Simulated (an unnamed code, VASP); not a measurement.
# Cross-check of Hf25Si56O66 (amorphous HfO2 against Si(100), +16 O) between VASP and the unnamed code

Wanted: the spread between two codes on one cell, functional and k mesh. The cell is taken from a series of runs on this material, whose earlier steps may have relaxed, scaled, displaced or heated it; both programs get it as it stands.

Main program and level: unnamed code; plane waves, with VASP 6.6.1 beside it; PBE.

**1. Starting point**

The cell holds 147 atoms: 56 Si, 25 Hf and 66 O. Cell: a = 10.900 Å, b = 10.900 Å, c = 19.032 Å, α = 90.0°, β = 90.0°, γ = 90.0°. It derives from Si (7 planes of diamond Si(100)). A slab of 7 planes of diamond Si(100) (starting lattice constant a = 5.45 A), 10.90 x 10.90 A in plane. 91 atoms (25 Hf, 66 O) packed at random between the slab and its periodic image at 8.5 g/cm^3 (a layer of 9.1 A) and pushed apart as soft spheres. Langevin MD at fixed cell with the MACE-MP-0b2 small potential (Batatia et al., arXiv:2401.00096), steps of 2 fs: 0.84 ps at 3200 K with the crystal held, 3200 to 800 K in 2.4 ps with the crystal held, 800 to 300 K in 1.2 ps with its inner planes held; soft walls kept the melt out of the crystal while it was held. Then all atoms and the cell's height relaxed. The structure's axis is c.

**2. VASP: single point, PBE**

A single point takes one fixed geometry, so differences don't come from the geometry; what else differs is listed under the comparison.

Lines of VASP's logs that name or quote its potential files are left out.

The input, INCAR:

```
SYSTEM = Hf25Si56O66
PREC = Accurate
ENCUT = 600
EDIFF = 1E-06
NELM = 120
ISMEAR = -1
SIGMA = 0.025
LREAL = Auto
ALGO = Normal
GGA = PE
NBANDS = 537
LASPH = .TRUE.
LORBIT = 11
LWAVE = .FALSE.
LCHARG = .FALSE.
ISIF = 2
GGA_COMPAT = .FALSE.
EFERMI = MIDGAP
```

The input, POSCAR:

```
Hf25Si56O66
1.0
   10.9000000000      0.0000000000      0.0000000000
    0.0000000000     10.9000000000      0.0000000000
    0.0000000000      0.0000000000     19.0318000000
Si Hf O
56 25 66
Direct
    0.9956300000      0.0111400000      0.2693400000
    0.1502100000      0.1490600000      0.0522700000
    0.9882900000      0.2533200000      0.1107600000
    0.1156300000      0.3737800000      0.1883400000
    0.2481700000      0.0101700000      0.1284200000
    0.3767800000      0.1386500000      0.1945900000
    0.2410500000      0.2550000000      0.2643800000
    0.3608000000      0.3558200000      0.0468300000
    0.1172600000      0.1345100000      0.3417600000
    0.0038100000      0.2635700000      0.4184600000
    0.1540700000      0.3654500000      0.4944600000
    0.2427500000      0.0054800000      0.4098900000
    0.3696200000      0.1282300000      0.4826600000
    0.3679100000      0.3827100000      0.3321900000
    0.0006200000      0.5016800000      0.2653500000
    0.1393100000      0.6511200000      0.0725100000
    0.9922700000      0.7648200000      0.1301800000
    0.1200800000      0.8876000000      0.1985800000
    0.2541000000      0.4949600000      0.1214100000
    0.3819600000      0.6280500000      0.1889300000
    0.2538900000      0.7575400000      0.2607600000
    0.3842600000      0.8958500000      0.0604900000
    0.1290800000      0.6280300000      0.3315900000
    0.9937800000      0.7478800000      0.4005300000
    0.1338000000      0.8507700000      0.4706600000
    0.2444100000      0.5017600000      0.4070900000
    0.3519400000      0.6580000000      0.4644400000
    0.3733400000      0.8921000000      0.3309400000
    0.5054900000      0.0079600000      0.2594600000
    0.6061200000      0.0965900000      0.0555100000
[... 111 atom lines left out ...]
    0.6384200000      0.8257300000      0.8919800000
    0.7329900000      0.3270500000      0.9900600000
    0.3289300000      0.4433700000      0.8065500000
    0.8628100000      0.6365900000      0.8737400000
    0.6151000000      0.1019500000      0.9656900000
    0.8030200000      0.7292600000      0.5341700000
```

The input, KPOINTS:

```
Automatic mesh
0
Gamma
1 1 1
0 0 0
```

The projector-augmented-wave data sets are Si, Hf_pv and O (PBE family, release 64).

On the command line:

```sh
$ export OMP_NUM_THREADS=3
$ mpirun -np 1 vasp_gam
```

Numbers of over 12 decimals in the logs are rounded to 6 here.

The program printed:

```text
[banner, memory and clock lines left out]
running    1 mpi-ranks, on    1 nodes
[...]
Offloading initialized ...    1 GPUs detected
[...]
LDA part: xc-table for (Slater+PW92), standard interpolation
 POSCAR, INCAR and KPOINTS ok, starting setup
[...]
entering main loop
       N       E                     dE             d eps       ncg     rms          rms(c)
DAV:   1     0.779704752394E+04    0.77970E+04   -0.54447E+05  1114   0.178E+03
DAV:   2    -0.514790046126E+03   -0.83118E+04   -0.79521E+04  1291   0.417E+02
DAV:   3    -0.132983671985E+04   -0.81505E+03   -0.80727E+03  1308   0.114E+02
DAV:   4    -0.135190683428E+04   -0.22070E+02   -0.21966E+02  1260   0.203E+01
[...]
DAV:  17    -0.117970613711E+04   -0.23671E-04   -0.64879E-05  1484   0.144E-02    0.610E-02
DAV:  18    -0.117970614780E+04   -0.10694E-04   -0.28196E-05  1228   0.810E-03    0.121E-02
DAV:  19    -0.117970614865E+04   -0.85172E-06   -0.42084E-06  1100   0.391E-03
   1 F= -.11797061E+04 E0= -.11797061E+04  d E =-.381558E-06
```

Hardware: 1 × NVIDIA H100 80GB HBM3 (shared with other runs) with 1 MPI rank × 3 threads of AMD EPYC 7R13 (Zen 3), shared host.

OUTCAR, selected parts (step 2):

```text
  FREE ENERGIE OF THE ION-ELECTRON SYSTEM (eV)
  ---------------------------------------------------
  free  energy   TOTEN  =     -1179.7061486526 eV

  energy  without entropy=    -1179.7061482710  energy(sigma->0) =    -1179.70614846
```

Harder data sets than Hf_pv exist (the GW ones), and pressures, volumes and forces can shift noticeably with them.

**3. The unnamed code: single point, PBE**

The unnamed code runs on its default PAW (the set named soft_2) files.

The same cell, functional, mesh and smearing now go to the unnamed code, which takes its cutoff from its data sets.

The input, input.yaml:

```yaml
crystal:
  lattice:
    - [10.9, 0.0, 0.0]
    - [0.0, 10.9, 0.0]
    - [0.0, 0.0, 19.0318]
  atoms:
    - { symbol: Si, position: [0.99563, 0.01114, 0.26934] }
    - { symbol: Si, position: [0.15021, 0.14906, 0.05227] }
    - { symbol: Si, position: [0.98829, 0.25332, 0.11076] }
    - { symbol: Si, position: [0.11563, 0.37378, 0.18834] }
    - { symbol: Si, position: [0.24817, 0.01017, 0.12842] }
    - { symbol: Si, position: [0.37678, 0.13865, 0.19459] }
    - { symbol: Si, position: [0.24105, 0.255, 0.26438] }
    - { symbol: Si, position: [0.3608, 0.35582, 0.04683] }
    - { symbol: Si, position: [0.11726, 0.13451, 0.34176] }
    - { symbol: Si, position: [0.00381, 0.26357, 0.41846] }
    - { symbol: Si, position: [0.15407, 0.36545, 0.49446] }
    - { symbol: Si, position: [0.24275, 0.00548, 0.40989] }
    - { symbol: Si, position: [0.36962, 0.12823, 0.48266] }
    - { symbol: Si, position: [0.36791, 0.38271, 0.33219] }
    - { symbol: Si, position: [0.00062, 0.50168, 0.26535] }
    - { symbol: Si, position: [0.13931, 0.65112, 0.07251] }
    - { symbol: Si, position: [0.99227, 0.76482, 0.13018] }
    - { symbol: Si, position: [0.12008, 0.8876, 0.19858] }
    - { symbol: Si, position: [0.2541, 0.49496, 0.12141] }
    - { symbol: Si, position: [0.38196, 0.62805, 0.18893] }
    - { symbol: Si, position: [0.25389, 0.75754, 0.26076] }
    - { symbol: Si, position: [0.38426, 0.89585, 0.06049] }
    - { symbol: Si, position: [0.12908, 0.62803, 0.33159] }
    - { symbol: Si, position: [0.99378, 0.74788, 0.40053] }
    - { symbol: Si, position: [0.1338, 0.85077, 0.47066] }
    - { symbol: Si, position: [0.24441, 0.50176, 0.40709] }
    - { symbol: Si, position: [0.35194, 0.658, 0.46444] }
    - { symbol: Si, position: [0.37334, 0.8921, 0.33094] }
    - { symbol: Si, position: [0.50549, 0.00796, 0.25946] }
    - { symbol: Si, position: [0.60612, 0.09659, 0.05551] }
[... 111 atom lines left out ...]
    - { symbol: O, position: [0.63842, 0.82573, 0.89198] }
    - { symbol: O, position: [0.73299, 0.32705, 0.99006] }
    - { symbol: O, position: [0.32893, 0.44337, 0.80655] }
    - { symbol: O, position: [0.86281, 0.63659, 0.87374] }
    - { symbol: O, position: [0.6151, 0.10195, 0.96569] }
    - { symbol: O, position: [0.80302, 0.72926, 0.53417] }
kpoints:
  mp_grid: { grid: [1, 1, 1] }
hamiltonian:
  xc: pbe
scf:
  occupations: { method: fermi_dirac, width: 0.025 }
output:
  forces: true
  stress: true
  populations: true
  dos:
    method: { smearing: { sigma: 0.08 } }
    de: 0.05
    projected:
      site_lists:
        layer_1: [1, 2, 4, 7, 15, 16, 18, 21, 29, 30, 32, 35, 43, 44, 46, 49, 121, 139]
        layer_2: [0, 3, 5, 6, 14, 17, 19, 20, 28, 31, 33, 34, 42, 45, 47, 48]
        layer_3: [8, 9, 11, 13, 22, 23, 25, 27, 36, 37, 39, 41, 50, 51, 53, 55]
        layer_4: [10, 12, 24, 26, 38, 40, 52, 54, 73, 83, 85, 88, 98, 99, 103, 106, 109, 110, 123, 127, 135, 137, 146]
        layer_5: [59, 62, 63, 66, 68, 69, 70, 74, 76, 80, 81, 82, 87, 89, 92, 93, 96, 100, 101, 105, 108, 113, 118, 119, 122, 130, 131, 133]
        layer_6: [56, 58, 60, 64, 72, 75, 77, 78, 94, 95, 97, 104, 107, 112, 114, 115, 117, 125, 126, 128, 129, 132, 138, 140, 143, 144]
        layer_7: [57, 61, 65, 67, 71, 79, 84, 86, 90, 91, 102, 111, 116, 120, 124, 134, 136, 141, 142, 145]
  eigenvalues: true
  write_density: true
  write_potential: true
  volumetric_format: npy
```

On the command line:

```sh
$ dft run input.yaml --threads 4 --pin off --max-ram 15872MiB --backend cpu --events-out ev --progress --plain --runs-dir out
```

The program printed:

```text
Engine: dft, aarch64-unknown-linux-gnu
Pseudopotentials: kind: paw
Pseudopotential: Si, paw, valence charge 4, recommended cutoff 420 eV (normal), Si.paw
Pseudopotential: Hf, paw, valence charge 26, recommended cutoff 420 eV (normal), Hf.paw
Pseudopotential: O, paw, valence charge 6, recommended cutoff 420 eV (normal), O.paw
Functional definition: PBE
  parameter kappa = 0.804
  parameter beta = 0.066725
  exchange = pbe_x(kappa = kappa, mu = beta*pi^2/3)
  correlation = pbe_c(beta = beta)
Crystal: 147 atoms, lattice volume = 2261.168 Å³
Basis set: ecut = 420 eV, 44239 PW (Γ), exchange–correlation on 150×150×256 points (8 copies of the dense FFT grid, shifted against one another)
Bands: 782, of which v1, the nominal top of the filled ones, is band 635 counted from 1 (634 counted from 0)
Symmetry: 1 space group operations
Space group: P1 (ITA 1), of the structure as read, at distance tolerance 1.3e-4 Å
k-points: 1
Non-local potential: Si, projectors of the file, l = 0: 2, l = 1: 2, l = 2: 2
Non-local potential: Hf, projectors of the file, l = 0: 3, l = 1: 2, l = 2: 2, l = 3: 3
Non-local potential: O, projectors of the file, l = 0: 2, l = 1: 2, l = 2: 1
PAW form: soft (Blöchl's): semilocal exchange-correlation on the pseudo side does not see the compensation charge
PAW one-centre angular grid: Si, 110 points (default); XC on 64 Gauss nodes
PAW one-centre angular grid: Hf, 590 points (default); XC on 64 Gauss nodes
PAW one-centre angular grid: O, 110 points (default); XC on 64 Gauss nodes
Initial density: superposition of atomic densities (neutral atoms: chi_scale 0, normalization atom), corrected by the library's trained network
Initial wavefunctions: pseudopotential atomic-orbital guess
Functional: x = pbe(κ = 0.804, μ = 0.219515), c = pbe(β = 0.066725)
SCF iter   1: F=—  HF=-466220.372279 eV  |F-HF|=—  |Δ(HF+E_count)|=         —  Δρ=4.29e-3  dr2=9.82e-1  ethr=1.77e-3  ⟨swp⟩=6.0  Hψ=3258  notcnv=0  defer=19
preconditioner: auto → Resta (q_TF=auto, 2.478 Å⁻¹)  ε∞=5.1  [insulator: Δε(μ)=0.836 eV  Ē_g=12.678 eV  σ=0.025 eV  W_gap=1.00  n_scr=610 (ndim 8)  ℏωp=25.5 eV  f_vac=0.060  D(μ)=0.00/eV (n_scr^D=0)  ε∞_Penn≈5.1]
SCF iter   2: F=—  HF=-466220.249509 eV  |F-HF|=—  |Δ(HF+E_count)|=   1.23e-1  Δρ=2.21e-3  dr2=1.45e-1  ethr=7.73e-5  ⟨swp⟩=2.0  Hψ=1383  notcnv=0  defer=134
SCF iter   3: F=—  HF=-466220.238646 eV  |F-HF|=—  |Δ(HF+E_count)|=   1.09e-2  Δρ=1.04e-3  dr2=3.37e-2  ethr=1.14e-5  ⟨swp⟩=2.0  Hψ=1191  notcnv=0  defer=134
SCF iter   4: F=—  HF=-466220.236833 eV  |F-HF|=—  |Δ(HF+E_count)|=   1.81e-3  Δρ=4.18e-4  dr2=5.21e-3  ethr=2.65e-6  ⟨swp⟩=2.0  Hψ=1178  notcnv=0  defer=134
SCF iter   5: F=—  HF=-466220.237749 eV  |F-HF|=—  |Δ(HF+E_count)|=   9.16e-4  Δρ=1.62e-4  dr2=7.92e-4  ethr=4.11e-7  ⟨swp⟩=2.0  Hψ=1260  notcnv=0  defer=134
SCF iter   6: F=—  HF=-466220.238132 eV  |F-HF|=—  |Δ(HF+E_count)|=   3.83e-4  Δρ=8.10e-5  dr2=2.02e-4  ethr=6.23e-8  ⟨swp⟩=2.0  Hψ=1283  notcnv=0  defer=134
SCF iter   7: F=—  HF=-466220.238307 eV  |F-HF|=—  |Δ(HF+E_count)|=   1.75e-4  Δρ=2.74e-5  dr2=2.52e-5  ethr=1.59e-8  ⟨swp⟩=2.0  Hψ=1270  notcnv=0  defer=134
SCF iter   8: F=—  HF=-466220.235061 eV  |F-HF|=—  |Δ(HF+E_count)|=   3.25e-3  Δρ=2.38e-5  dr2=1.19e-5  ethr=1.98e-9  ⟨swp⟩=2.0  Hψ=1416  notcnv=0  defer=134
SCF iter   9: F=—  HF=-466220.235061 eV  |F-HF|=—  |Δ(HF+E_count)|=   7.65e-7  Δρ=6.61e-6  dr2=1.24e-6  ethr=9.33e-10  ⟨swp⟩=2.0  Hψ=1260  notcnv=0  defer=134
SCF iter  10: F=—  HF=-466220.235062 eV  |F-HF|=—  |Δ(HF+E_count)|=   1.09e-6  Δρ=2.47e-6  dr2=1.98e-7  ethr=9.75e-11  ⟨swp⟩=2.0  Hψ=1268  notcnv=0  defer=134
SCF iter  11: F=—  HF=-466220.235063 eV  |F-HF|=—  |Δ(HF+E_count)|=   2.05e-7  Δρ=2.65e-6  dr2=1.44e-7  ethr=7.87e-12  ⟨swp⟩=15.0  Hψ=7480  notcnv=0
SCF iter  12: F=-466220.235063 eV  HF=-466220.235063 eV  |F-HF|=3.96e-9  |Δ(HF+E_count)|=   6.17e-9  Δρ=4.78e-7  dr2=7.09e-9  ethr=7.87e-12  ⟨swp⟩=6.0  Hψ=5142  notcnv=0
SCF 1 converged in 12 iterations: F = -466220.235063 eV  dr2 = 7.09e-9
  greatest PAW one-centre occupation: 0.999 electrons in one spin orbital (limit 2), on the Hf atom at site 67 (counted from 0), in its partial waves of l = 0
SCF converged after 12 iterations
Free energy (F): -466220.235063 eV
Harris-Foulkes:  -466220.235063 eV  (|F-HF|=3.96e-9)
Internal energy: -466220.235062 eV  (E = F + TS)
E sigma→0 (E₀):  -466220.235062 eV
Entropy (-TS):   -0.000000 eV (-0.000 meV/atom)
Fermi energy:    10.046315 eV
--- Per-component energies (eV) ---
  E_band       = -5820.813426
  E_kinetic    = 24410.117432
  E_local      = -652737.997460  (includes V_loc(G=0)·N_el)
  E_nonlocal   = -26470.635823
  E_hartree    = 315676.137502
  E_xc         = -15459.338788
  E_vxc        = -15484.140829  (∫ρ·V_xc dr)
  E_paw        = -212340.116162  (= ΣΔE_a)
  E_vpaw       = 33109.415347  (= ΣTr[D̂ρ^β])
[...]
--- Löwdin populations: 147 sites ---
  site symbol       q [e]
     0     Si      3.9635
     1     Si      3.0698
     2     Si      4.1195
     3     Si      3.9663
     4     Si      4.1014
     5     Si      3.9456
     6     Si      3.9639
     7     Si      3.0363
     8     Si      3.9660
     9     Si      4.0826
    10     Si      2.8558
    11     Si      4.0916
    12     Si      3.0221
    13     Si      3.9590
    14     Si      3.9490
    15     Si      3.0507
    16     Si      4.1189
    17     Si      3.9518
    18     Si      4.0901
    19     Si      3.9413
    20     Si      3.9590
    21     Si      2.9312
    22     Si      3.9597
    23     Si      4.1144
[...]
139      O      6.7195
   140      O      6.6764
   141      O      6.5959
   142      O      6.7094
   143      O      6.5834
   144      O      6.6804
   145      O      6.7075
   146      O      6.6913
  spilling = 0.005104 (of n_electrons = 1270.000000)
```

Run time: 2.4 min. Hardware: 4 threads of Arm Neoverse V1, shared host; peak memory 4.2 GiB.

**4. Differences**

Known differences besides the potentials themselves: the data sets hold 1270 valence electrons in the unnamed code (on its default PAW (the set named soft_2) files) and 870 in VASP; the cutoff is 420 eV in the unnamed code and 600 eV in VASP (PREC = Accurate, projectors in real space). Total energies have different zeros and are not compared.

Both answers:

```
              quantity  unnamed  VASP  difference
        pressure (GPa)    1.19   0.01       +1.18
gap on the k mesh (eV)   0.767  0.767       0.000
```

Forces on 7 of the 147 atoms, those with the largest forces and the largest differences (eV/Å; atoms numbered as in POSCAR):

```csv
atom,"unnamed code x, y, z","VASP x, y, z"
O87,"0.000, 0.023, 0.001","0.114, 0.134, -0.149"
O89,"-0.003, 0.009, -0.002","0.025, 0.051, 0.202"
O103,"-0.006, 0.005, 0.016","0.017, -0.032, -0.196"
O104,"0.007, -0.002, 0.008","0.058, -0.125, 0.183"
O135,"-0.014, -0.002, 0.007","-0.096, 0.005, -0.172"
O136,"0.002, 0.003, 0.011","0.061, 0.033, 0.201"
O143,"0.002, -0.003, -0.004","-0.157, -0.052, -0.131"
```

The forces differ by 55 meV/Å r.m.s., where the r.m.s. force is 0.011 eV/Å in the unnamed code and 0.056 eV/Å in VASP: the atoms lie near their places of rest in the unnamed code, so a percentage would say little (all taken over all components). A gap on the mesh is an upper bound, since the band edges may lie between its points; neither run holds spin-orbit coupling, which can move the band edges of a compound of Hf.

**5. Outcome**

* r.m.s. force difference (single point, PBE): 55 meV/Å
* difference in pressure (single point, PBE): 1.2 GPa

**Reading.** The r.m.s. force difference is 55 meV/Å (single point, PBE), beyond the 12 meV/Å picked in this series as the mark of a large difference. The data sets hold unlike numbers of valence electrons (1270 in the unnamed code and 870 in VASP), so part of the differences may come from the potentials. By the marks of this series, far apart in the single point, PBE pair: the r.m.s. force difference, 55 meV/Å and the difference in pressure, 1.2 GPa. What causes the difference of the single point, PBE pair stays open here. How closely two codes agree says nothing of how well the functional describes the real material.

[Lines on the potential files, build, host, timing and source positions are cut from VASP's logs without a mark.]

[Logs are printed without paths, hosts, clocks, repeated set-up lines and the standing remarks that a program may print on its own settings, such as how far it seeks lower states.]

[Hosts, paths, dates, database ids (printed as entryN), source tags and the programs' standing remarks are cut or masked in the printed files.]

[VASP runs that did not converge can be left out without a line of their own.]
